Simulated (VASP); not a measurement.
**Zone-centre spectra of BN**

Wanted: which zone-centre modes of BN show in Raman and infrared light. The cell has space group P6_3/mmc. The start is a cell from a database of measured crystal structures.

Method: PBE; plane waves and PAW (N, B), in the first sound run; inputs show where later runs differ, in VASP 6.6.1.

Experimental background.

For BN, hexagonal layered, AA' stacking (commercial high-purity powder, 300 K), “Anisotropic thermo-mechanical response of layered hexagonal boron nitride and black phosphorus: application as a simultaneous pressure and temperature sensor” (2023, arxiv:2307.07533) gives, by synchrotron powder XRD, Le Bail: lattice constant a (a at 300 K) 2.5069 ± 0.0002 Å [300 K value from polynomial fit to temperature-dependent data]; lattice constant c (c at 300 K) 6.6706 ± 0.0007 Å [300 K value from linear fit to temperature-dependent data].

For BN, hexagonal (h-BN) (floating-zone grown from Fe flux, natural isotopes, sample 1, average over spots, 295 K), “Growth of hexagonal BN crystals by traveling-solvent floating zone” (2024, arxiv:2412.17195) gives, by Raman spectroscopy, 532 nm, backscattering: Raman mode (E2g interlayer shear (low-energy) mode) 51.78 ± 0.09 cm⁻¹ [average over several measured spots on a flux-grown piece with macroscale flux inclusions …]; Raman mode (E2g intralayer (high-energy) mode) 1365.46 ± 0.04 cm⁻¹ [average over several measured spots on a flux-grown piece with macroscale flux inclusions …].

The database entry behind the starting cell differs from later determinations by our own check (about 0.3 % short, minor phase), so it need not match the best structure at ambient conditions.

### 1. Starting point

It takes space group P6_3/mmc (No. 194, hexagonal). Conventional cell: a = 2.498 Å, b = 2.498 Å, c = 6.636 Å, α = 90.00°, β = 90.00°, γ = 120.00°. Nearest to N lie 3 B at 1.44 Å. Nearest to B lie 3 N at 1.44 Å. Farther neighbours and most contacts between anions are not listed.

Coordinates:

```cif
data_structure
_symmetry_space_group_name_H-M 'P6_3/mmc'
_symmetry_Int_Tables_number 194
_cell_length_a 2.4982
_cell_length_b 2.4982
_cell_length_c 6.6357
_cell_angle_alpha 90.000
_cell_angle_beta 90.000
_cell_angle_gamma 120.000
_cell_volume 35.87
loop_
_atom_site_label
_atom_site_type_symbol
_atom_site_symmetry_multiplicity
_atom_site_Wyckoff_symbol
_atom_site_fract_x
_atom_site_fract_y
_atom_site_fract_z
_atom_site_occupancy
N1 N 2 d 0.66667 0.33333 0.25000 1
B1 B 2 c 0.66667 0.33333 0.75000 1
```

### 2. Relaxation

Cell and atoms are relaxed first, so that what follows belongs to a calculated equilibrium. The thresholds are tight because second derivatives come next.

File INCAR:

```
SYSTEM = BN
PREC = Accurate
ENCUT = 520
EDIFF = 1E-08
NELM = 100
ISMEAR = 0
SIGMA = 0.01
LREAL = .FALSE.
ALGO = Normal
GGA = PE
NBANDS = 14
LWAVE = .FALSE.
LCHARG = .FALSE.
KPAR = 2
IBRION = 2
NSW = 60
ISIF = 3
EDIFFG = -0.001
```

File POSCAR:

```
BN
1.0
    2.4982400000      0.0000000000      0.0000000000
   -1.2491200000      2.1635393048      0.0000000000
    0.0000000000      0.0000000000      6.6357000000
N B
2 2
Direct
    0.6666666667      0.3333333333      0.2500000000
    0.3333333333      0.6666666667      0.7500000000
    0.6666666667      0.3333333333      0.7500000000
    0.3333333333      0.6666666667      0.2500000000
```

File KPOINTS:

```
Automatic mesh
0
Gamma
12 12 4
0 0 0
```

PAW data sets: N and B (PBE family, release 64).

Run with:

```console
$ mpirun -np 2 vasp_std
```

The program printed:

```text
[banner, memory and clock lines left out]
running    2 mpi-ranks, on    1 nodes
 distrk:  each k-point on    1 cores,    2 groups
 distr:  one band on    1 cores,    1 groups

 POSCAR found type information on POSCAR N B
 POSCAR found :  2 types and       4 ions
 LDA part: xc-table for (Slater+PW92), standard interpolation
 POSCAR, INCAR and KPOINTS ok, starting setup
 FFT: planning ... GRIDC
 FFT: planning ... GRID_SOFT
 FFT: planning ... GRID
 WAVECAR not read
 entering main loop
       N       E                     dE             d eps       ncg     rms          rms(c)
DAV:   1     0.583393410040E+02    0.58339E+02   -0.82327E+03  1596   0.106E+03
DAV:   2    -0.344936323202E+02   -0.92833E+02   -0.83706E+02  2152   0.242E+02
DAV:   3    -0.387175059297E+02   -0.42239E+01   -0.41999E+01  2082   0.539E+01
DAV:   4    -0.387525559237E+02   -0.35050E-01   -0.35031E-01  1872   0.534E+00
DAV:   5    -0.387529726023E+02   -0.41668E-03   -0.41660E-03  2094   0.558E-01    0.113E+01
DAV:   6    -0.355113003872E+02    0.32417E+01   -0.63755E+00  1968   0.200E+01    0.511E+00
DAV:   7    -0.352205557074E+02    0.29074E+00   -0.54460E-01  2010   0.598E+00    0.316E+00
DAV:   8    -0.351434660838E+02    0.77090E-01   -0.26436E-01  1878   0.364E+00    0.442E-01
DAV:   9    -0.351395111300E+02    0.39550E-02   -0.14969E-02  1812   0.102E+00    0.193E-01
DAV:  10    -0.351404269773E+02   -0.91585E-03   -0.12376E-03  1788   0.290E-01    0.341E-02
DAV:  11    -0.351405324038E+02   -0.10543E-03   -0.11637E-04  1986   0.931E-02    0.246E-02
DAV:  12    -0.351405394501E+02   -0.70463E-05   -0.28340E-05  1710   0.416E-02    0.360E-03
DAV:  13    -0.351405395828E+02   -0.13271E-06   -0.99973E-07  2142   0.792E-03    0.919E-04
DAV:  14    -0.351405396880E+02   -0.10516E-06   -0.16355E-07  1680   0.305E-03    0.251E-04
DAV:  15    -0.351405396887E+02   -0.70099E-09   -0.32267E-09  1662   0.481E-04
   1 F= -.35140540E+02 E0= -.35140540E+02  d E =-.351405E+02
 curvature:   0.00 expect dE= 0.000E+00 dE for cont linesearch  0.000E+00
 trial: gam= 0.00000 g(F)=  0.141E-46 g(S)=  0.546E-01 ort = 0.000E+00 (trialstep = 0.100E+01)
 search vector abs. value=  0.546E-01
 bond charge predicted
       N       E                     dE             d eps       ncg     rms          rms(c)
DAV:   1    -0.351796387269E+02   -0.39099E-01   -0.15465E+00  1836   0.117E+01    0.173E+00
DAV:   2    -0.351258572117E+02    0.53782E-01   -0.11814E-01  1884   0.298E+00    0.527E-01
DAV:   3    -0.351241397188E+02    0.17175E-02   -0.12836E-02  1884   0.867E-01    0.193E-01
DAV:   4    -0.351235528379E+02    0.58688E-03   -0.74196E-04  1926   0.244E-01    0.966E-02
DAV:   5    -0.351234162321E+02    0.13661E-03   -0.18041E-04  1890   0.108E-01    0.365E-02
DAV:   6    -0.351234104840E+02    0.57481E-05   -0.16504E-05  2046   0.371E-02    0.449E-03
DAV:   7    -0.351234105955E+02   -0.11156E-06   -0.89794E-07  1800   0.799E-03    0.107E-03
DAV:   8    -0.351234105848E+02    0.10727E-07   -0.35722E-08  1884   0.167E-03    0.993E-04
DAV:   9    -0.351234106134E+02   -0.28655E-07   -0.52188E-09   990   0.614E-04    0.298E-04
DAV:  10    -0.351234106221E+02   -0.86147E-08   -0.11141E-09   882   0.329E-04
   2 F= -.35123411E+02 E0= -.35123411E+02  d E =0.171291E-01
[... from here on, the cycles between the ionic steps are left out ...]
   3 F= -.35150648E+02 E0= -.35150648E+02  d E =-.101085E-01
   4 F= -.35154836E+02 E0= -.35154836E+02  d E =-.418827E-02
   5 F= -.35165130E+02 E0= -.35165130E+02  d E =-.144820E-01
   6 F= -.35176479E+02 E0= -.35176479E+02  d E =-.258311E-01
   7 F= -.35177725E+02 E0= -.35177725E+02  d E =-.270766E-01
   8 F= -.35177727E+02 E0= -.35177727E+02  d E =-.270785E-01
   9 F= -.35177035E+02 E0= -.35177035E+02  d E =0.691420E-03
  10 F= -.35177740E+02 E0= -.35177740E+02  d E =-.129473E-04
  11 F= -.35177740E+02 E0= -.35177740E+02  d E =-.129430E-04
  12 F= -.35177741E+02 E0= -.35177741E+02  d E =-.819160E-06
 ZBRENT: can't locate minimum, use default step
 trial-energy change:   -0.000001  1 .order   -0.000001   -0.000001   -0.000001
 step:   9.5932(harm= 10.3886)  dis= 0.00000  next Energy=   -35.177742 (dE=-0.196E-05)
 bond charge predicted
       N       E                     dE             d eps       ncg     rms          rms(c)
DAV:   1    -0.351777838518E+02   -0.43326E-04   -0.12685E-03  1614   0.279E-01    0.309E-02
DAV:   2    -0.351777503653E+02    0.33487E-04   -0.43260E-05  1758   0.553E-02    0.131E-02
DAV:   3    -0.351777427498E+02    0.76155E-05   -0.13847E-05  1974   0.267E-02    0.491E-03
DAV:   4    -0.351777418224E+02    0.92742E-06   -0.17280E-06  1956   0.108E-02    0.170E-03
DAV:   5    -0.351777417208E+02    0.10157E-06   -0.35242E-07  1956   0.458E-03    0.989E-04
DAV:   6    -0.351777417021E+02    0.18712E-07   -0.36701E-08  1752   0.177E-03    0.910E-05
DAV:   7    -0.351777417020E+02    0.10141E-09   -0.14218E-09  1020   0.344E-04
  13 F= -.35177742E+02 E0= -.35177742E+02  d E =-.200288E-05
 curvature:  -5.35 expect dE=-0.731E-07 dE for cont linesearch -0.154E-07
 trial: gam=-0.01487 g(F)=  0.168E-46 g(S)=  0.137E-07 ort = 0.336E-07 (trialstep = 0.384E+01)
 search vector abs. value=  0.128E-07
 reached required accuracy - stopping structural energy minimisation
```

Wall time 1.9 min (2 MPI ranks of AMD EPYC 7R13 (Zen 3), shared host); peak memory 0.26 GiB.

The logs omit lines about the potential files and the build; timing stands in the text.

From OUTCAR (step 2):

```text
ion  position               nearest neighbor table
   1  0.667  0.333  0.250-   4 1.44   4 1.44   4 1.44
   2  0.333  0.667  0.750-   3 1.44   3 1.44   3 1.44
   3  0.667  0.333  0.750-   2 1.44   2 1.44   2 1.44
   4  0.333  0.667  0.250-   1 1.44   1 1.44   1 1.44

  LATTYP: Found a hexagonal cell.
 ALAT       =     2.4982400000
 C/A-ratio  =     2.6561499296

 Subroutine GETGRP returns: Found 24 space group operations
 (whereof 12 operations were pure point group operations)

The static configuration has the point symmetry D_3d.
 The point group associated with its full space group is D_6h.

 Found     57 irreducible k-points:

   k-points           NKPTS =     57   k-points in BZ     NKDIM =     57   number of bands    NBANDS=     14

   dimension x,y,z NGX =    20 NGY =   20 NGZ =   50
   dimension x,y,z NGXF=    40 NGYF=   40 NGZF=  100

   ENCUT  =  520.0 eV  38.22 Ry    6.18 a.u.   4.65  4.65 12.34*2*pi/ulx,y,z

   NELECT =      16.0000    total number of electrons

 k-points in reciprocal lattice and weights: Automatic mesh
   0.00000000  0.00000000  0.00000000       0.002
   0.08333333 -0.00000000  0.00000000       0.010
   0.16666667  0.00000000  0.00000000       0.010
   0.25000000  0.00000000  0.00000000       0.010
   0.33333333  0.00000000  0.00000000       0.010
   0.41666667  0.00000000  0.00000000       0.010
   0.50000000  0.00000000  0.00000000       0.005
   0.08333333  0.08333333  0.00000000       0.010
   0.16666667  0.08333333  0.00000000       0.021
[...]
0.33333333  0.25000000  0.50000000       0.021
   0.33333333  0.33333333  0.50000000       0.003

 average (electrostatic) potential at core
       1 -65.6487       2 -65.6487       3 -29.7559       4 -29.7559

 E-fermi :   1.6048

 k-point     1 :       0.0000    0.0000    0.0000
  band No.  band energies     occupation
    ...
      4      -2.9283      2.00000
      5       0.2073      2.00000
      6       0.2073      2.00000
      7       0.2219      2.00000
      8       0.2219      2.00000
      9       6.3591      0.00000
     10      10.8030      0.00000
     11      13.0436      0.00000
     12      13.0436      0.00000
     13      13.1021      0.00000
    ...

 k-point     2 :       0.0833   -0.0000    0.0000
  band No.  band energies     occupation
    ...
      4      -2.7584      2.00000
      5      -0.3474      2.00000
      6      -0.3385      2.00000
      7      -0.0493      2.00000
      8      -0.0327      2.00000
      9       6.6036      0.00000
     10      10.8022      0.00000
     11      12.7815      0.00000
     12      13.0049      0.00000
     13      13.6025      0.00000
    ...

 k-point     3 :       0.1667    0.0000    0.0000
  band No.  band energies     occupation
    ...
      4      -2.2579      2.00000
      5      -1.7529      2.00000
      6      -1.7423      2.00000
      7      -0.6737      2.00000
      8      -0.6535      2.00000
      9       7.2579      0.00000
     10      10.6634      0.00000
     11      12.3995      0.00000
     12      12.5807      0.00000
     13      12.8657      0.00000
    ...

  Total        0.0006624      0.0006624      0.0005048      0.0000000      0.0000000      0.0000000
  in kB        0.0267358      0.0267358      0.0203766      0.0000000      0.0000000      0.0000000
  external PRESSURE =       0.0246160 kB  Pullay stress =       0.0000000 kB

  energy-cutoff  :      520.00
  volume of cell :       39.69
      direct lattice vectors                 reciprocal lattice vectors
     2.512601422 -0.000000000  0.000000000     0.397993884  0.229781876  0.000000000
    -1.256300711  2.175976661 -0.000000000     0.000000000  0.459563753  0.000000000
    -0.000000000 -0.000000000  7.260137675    -0.000000000  0.000000000  0.137738435

 POSITION                                       TOTAL-FORCE (eV/Angst)
 -----------------------------------------------------------------------------------
      1.25630      0.72533      1.81503        -0.000000      0.000000      0.000000
     -0.00000      1.45065      5.44510         0.000000     -0.000000      0.000000
      1.25630      0.72533      5.44510         0.000000      0.000000     -0.000000
     -0.00000      1.45065      1.81503         0.000000     -0.000000      0.000000
 -----------------------------------------------------------------------------------
    total drift:                                0.000000     -0.000000      0.000000

  FREE ENERGIE OF THE ION-ELECTRON SYSTEM (eV)
  ---------------------------------------------------
  free  energy   TOTEN  =       -35.1777417020 eV

  energy  without entropy=      -35.1777417020  energy(sigma->0) =      -35.17774170

 reached required accuracy - stopping structural energy minimisation

[... 3 further parts left out ...]
```

After so large a change of volume the plane waves of the start cell no longer fit, so the final stress carries a basis-set error. The run keeps the 24 symmetry operations of its start, so it cannot find a distortion of lower symmetry.

The steps of the relaxation:

```csv
step,energy less that of the first step (eV),largest force (eV/Å),pressure (GPa),volume (Å³)
1,0.0000,0.0000,5.22,35.87
2,0.0171,0.0000,-6.74,37.40
3,-0.0101,0.0000,0.46,36.44
4,-0.0143,0.0000,0.41,36.70
5,-0.0246,0.0000,0.26,37.47
6,-0.0359,0.0000,-0.01,39.01
7,-0.0372,0.0000,-0.16,39.75
8,-0.0372,0.0000,-0.14,39.69
9,-0.0365,0.0000,1.14,39.51
10,-0.0372,0.0000,0.01,39.67
11,-0.0372,0.0000,0.01,39.67
12,-0.0372,0.0000,0.00,39.67
13,-0.0372,0.0000,0.00,39.69
```

```csv
"conventional cell, symmetrised",before,after,change
a (Å),2.498,2.513,+0.6 %
b (Å),2.498,2.513,+0.6 %
c (Å),6.636,7.260,+9.4 %
volume (Å³/atom),8.97,9.92,+10.7 %
```

Final coordinates:

```xyz
4
Lattice="2.5126 0.0000 0.0000 -1.2563 2.1760 0.0000 0.0000 0.0000 7.2601" Properties=species:S:1:pos:R:3 pbc="T T T"
N     1.2563    0.7253    1.8150
N     0.0000    1.4507    5.4451
B     1.2563    0.7253    5.4451
B     0.0000    1.4507    1.8150
```

This step gave:

```yaml
free_energy_toten: -35.18 eV
fermi_energy: 1.605 eV
pressure: 0.002462 GPa
```

The forces stay under 1e-4 eV/Å, and the volume now lies +10.7 % from that of the session's start.

### 3. Relaxation

The volume changed, so the plane-wave basis no longer fits the cell; a second relaxation starts from a basis rebuilt for the new cell, with the mesh that the input shows.

INCAR is that of step 2.

File POSCAR:

```
BN
1.0
    2.5126014220      0.0000000000      0.0000000000
   -1.2563007110      2.1759766611      0.0000000000
    0.0000000000      0.0000000000      7.2601376747
N B
2 2
Direct
    0.6666666667      0.3333333333      0.2500000000
    0.3333333333      0.6666666667      0.7500000000
    0.6666666667      0.3333333333      0.7500000000
    0.3333333333      0.6666666667      0.2500000000
```

KPOINTS is that of step 2.

Run with:

```console
$ mpirun -np 2 vasp_std
```

The program printed:

```text
[... set-up lines as in an earlier step ...]
 entering main loop
       N       E                     dE             d eps       ncg     rms          rms(c)
DAV:   1     0.568307538606E+02    0.56831E+02   -0.80429E+03  1596   0.104E+03
DAV:   2    -0.346001061943E+02   -0.91431E+02   -0.80967E+02  2228   0.235E+02
DAV:   3    -0.387534091939E+02   -0.41533E+01   -0.41218E+01  2058   0.508E+01
DAV:   4    -0.387921730754E+02   -0.38764E-01   -0.38749E-01  1950   0.540E+00
[...]
DAV:  13    -0.351876053619E+02   -0.18971E-06   -0.13891E-06  2136   0.924E-03    0.101E-03
DAV:  14    -0.351876054981E+02   -0.13613E-06   -0.21587E-07  1680   0.358E-03    0.311E-04
DAV:  15    -0.351876054985E+02   -0.45225E-09   -0.28774E-09  1638   0.492E-04
   1 F= -.35187605E+02 E0= -.35187605E+02  d E =-.351876E+02
[... from here on, the cycles between the ionic steps are left out ...]
   2 F= -.35188072E+02 E0= -.35188072E+02  d E =-.466225E-03
   3 F= -.35189086E+02 E0= -.35189086E+02  d E =-.148015E-02
   4 F= -.35189329E+02 E0= -.35189329E+02  d E =-.172349E-02
   5 F= -.35189511E+02 E0= -.35189511E+02  d E =-.190598E-02
   6 F= -.35189586E+02 E0= -.35189586E+02  d E =-.748703E-04
   7 F= -.35189807E+02 E0= -.35189807E+02  d E =-.295056E-03
   8 F= -.35190227E+02 E0= -.35190227E+02  d E =-.715477E-03
   9 F= -.35190988E+02 E0= -.35190988E+02  d E =-.147664E-02
  10 F= -.35192191E+02 E0= -.35192191E+02  d E =-.267989E-02
  11 F= -.35193303E+02 E0= -.35193303E+02  d E =-.379105E-02
  12 F= -.35193317E+02 E0= -.35193317E+02  d E =-.380575E-02
  13 F= -.35193316E+02 E0= -.35193316E+02  d E =-.380428E-02
  14 F= -.35193321E+02 E0= -.35193321E+02  d E =-.508474E-05
  15 F= -.35193322E+02 E0= -.35193322E+02  d E =-.611642E-05
  16 F= -.35193322E+02 E0= -.35193322E+02  d E =-.622685E-05
  17 F= -.35193322E+02 E0= -.35193322E+02  d E =-.622799E-05
  18 F= -.35193322E+02 E0= -.35193322E+02  d E =-.617998E-05
  19 F= -.35193322E+02 E0= -.35193322E+02  d E =-.620730E-05
  20 F= -.35193323E+02 E0= -.35193323E+02  d E =-.672671E-06
  21 F= -.35193324E+02 E0= -.35193324E+02  d E =-.158677E-05
[...]
reached required accuracy - stopping structural energy minimisation
```

Wall time 3.2 min (2 MPI ranks); peak memory 0.27 GiB.

Parts of OUTCAR (step 3):

```text
  Total        0.0037088      0.0037088      0.0008591      0.0000000      0.0000000      0.0000000
  in kB        0.1416958      0.1416958      0.0328234      0.0000000      0.0000000      0.0000000
  external PRESSURE =       0.1054050 kB  Pullay stress =       0.0000000 kB

 POSITION                                       TOTAL-FORCE (eV/Angst)
 -----------------------------------------------------------------------------------
      1.25636      0.72536      1.91738         0.000000     -0.000000      0.000000
     -0.00000      1.45072      5.75213        -0.000000      0.000000     -0.000000
      1.25636      0.72536      5.75213         0.000000      0.000000     -0.000000
     -0.00000      1.45072      1.91738         0.000000     -0.000000      0.000000
 -----------------------------------------------------------------------------------
    total drift:                               -0.000000      0.000000      0.000000

  FREE ENERGIE OF THE ION-ELECTRON SYSTEM (eV)
  ---------------------------------------------------
  free  energy   TOTEN  =       -35.1933235463 eV

  energy  without entropy=      -35.1933235463  energy(sigma->0) =      -35.19332355

[... 2 parts as in an earlier step ...]

[... 2 further parts left out ...]
[key lines of the parts left out:]
E-fermi :   1.3002
```

Relaxation path:

```csv
step,energy less that of the first step (eV),largest force (eV/Å),pressure (GPa),volume (Å³)
1,0.0000,0.0000,0.34,39.69
2,-0.0005,0.0000,0.13,39.81
3,-0.0015,0.0000,-0.49,40.18
4,-0.0017,0.0000,-1.69,40.90
5,-0.0019,0.0000,-1.24,40.63
6,-0.0020,0.0000,-1.23,40.64
7,-0.0022,0.0000,-1.19,40.68
8,-0.0026,0.0000,-1.12,40.76
9,-0.0034,0.0000,-0.98,40.93
10,-0.0046,0.0000,-0.70,41.26
11,-0.0057,0.0000,-0.15,41.91
12,-0.0057,0.0000,-0.08,42.00
13,-0.0057,0.0000,-0.11,41.97
14,-0.0057,0.0000,-0.06,41.94
15,-0.0057,0.0000,-0.03,41.92
16,-0.0057,0.0000,-0.02,41.92
17,-0.0057,0.0000,-0.02,41.92
18,-0.0057,0.0000,-0.03,41.92
19,-0.0057,0.0000,-0.03,41.92
20,-0.0057,0.0000,-0.02,41.92
21,-0.0057,0.0000,0.01,41.94
```

```csv
"conventional cell, symmetrised",before,after,change
a (Å),2.513,2.513,+0.0 %
b (Å),2.513,2.513,+0.0 %
c (Å),7.260,7.670,+5.6 %
volume (Å³/atom),9.92,10.48,+5.6 %
```

The relaxed structure:

```cif
data_structure
_symmetry_space_group_name_H-M 'P 1'
_symmetry_Int_Tables_number 1
_cell_length_a 2.5127
_cell_length_b 2.5127
_cell_length_c 7.6695
_cell_angle_alpha 90.000
_cell_angle_beta 90.000
_cell_angle_gamma 120.000
_cell_volume 41.94
loop_
_atom_site_label
_atom_site_type_symbol
_atom_site_fract_x
_atom_site_fract_y
_atom_site_fract_z
_atom_site_occupancy
N1 N 0.66667 0.33333 0.25000 1
N2 N 0.33333 0.66667 0.75000 1
B3 B 0.66667 0.33333 0.75000 1
B4 B 0.33333 0.66667 0.25000 1
```

This step gave:

| Quantity | Value |
| --- | --- |
| free energy (TOTEN) | -35.19 eV |
| Fermi energy | 1.300 eV |
| pressure | 0.01054 GPa |

The forces stay under 1e-4 eV/Å, and the volume now lies +16.9 % from that of the session's start.

[end of part 1 of 6]

[Lines on the potential files, build, host, timing and source positions are cut from VASP's logs without a mark.]

[Logs are printed without paths, hosts, clocks, repeated set-up lines and the standing remarks that a program may print on its own settings, such as how far it seeks lower states.]

[Hosts, paths, dates, database ids (printed as entryN), source tags and the programs' standing remarks are cut or masked in the printed files.]
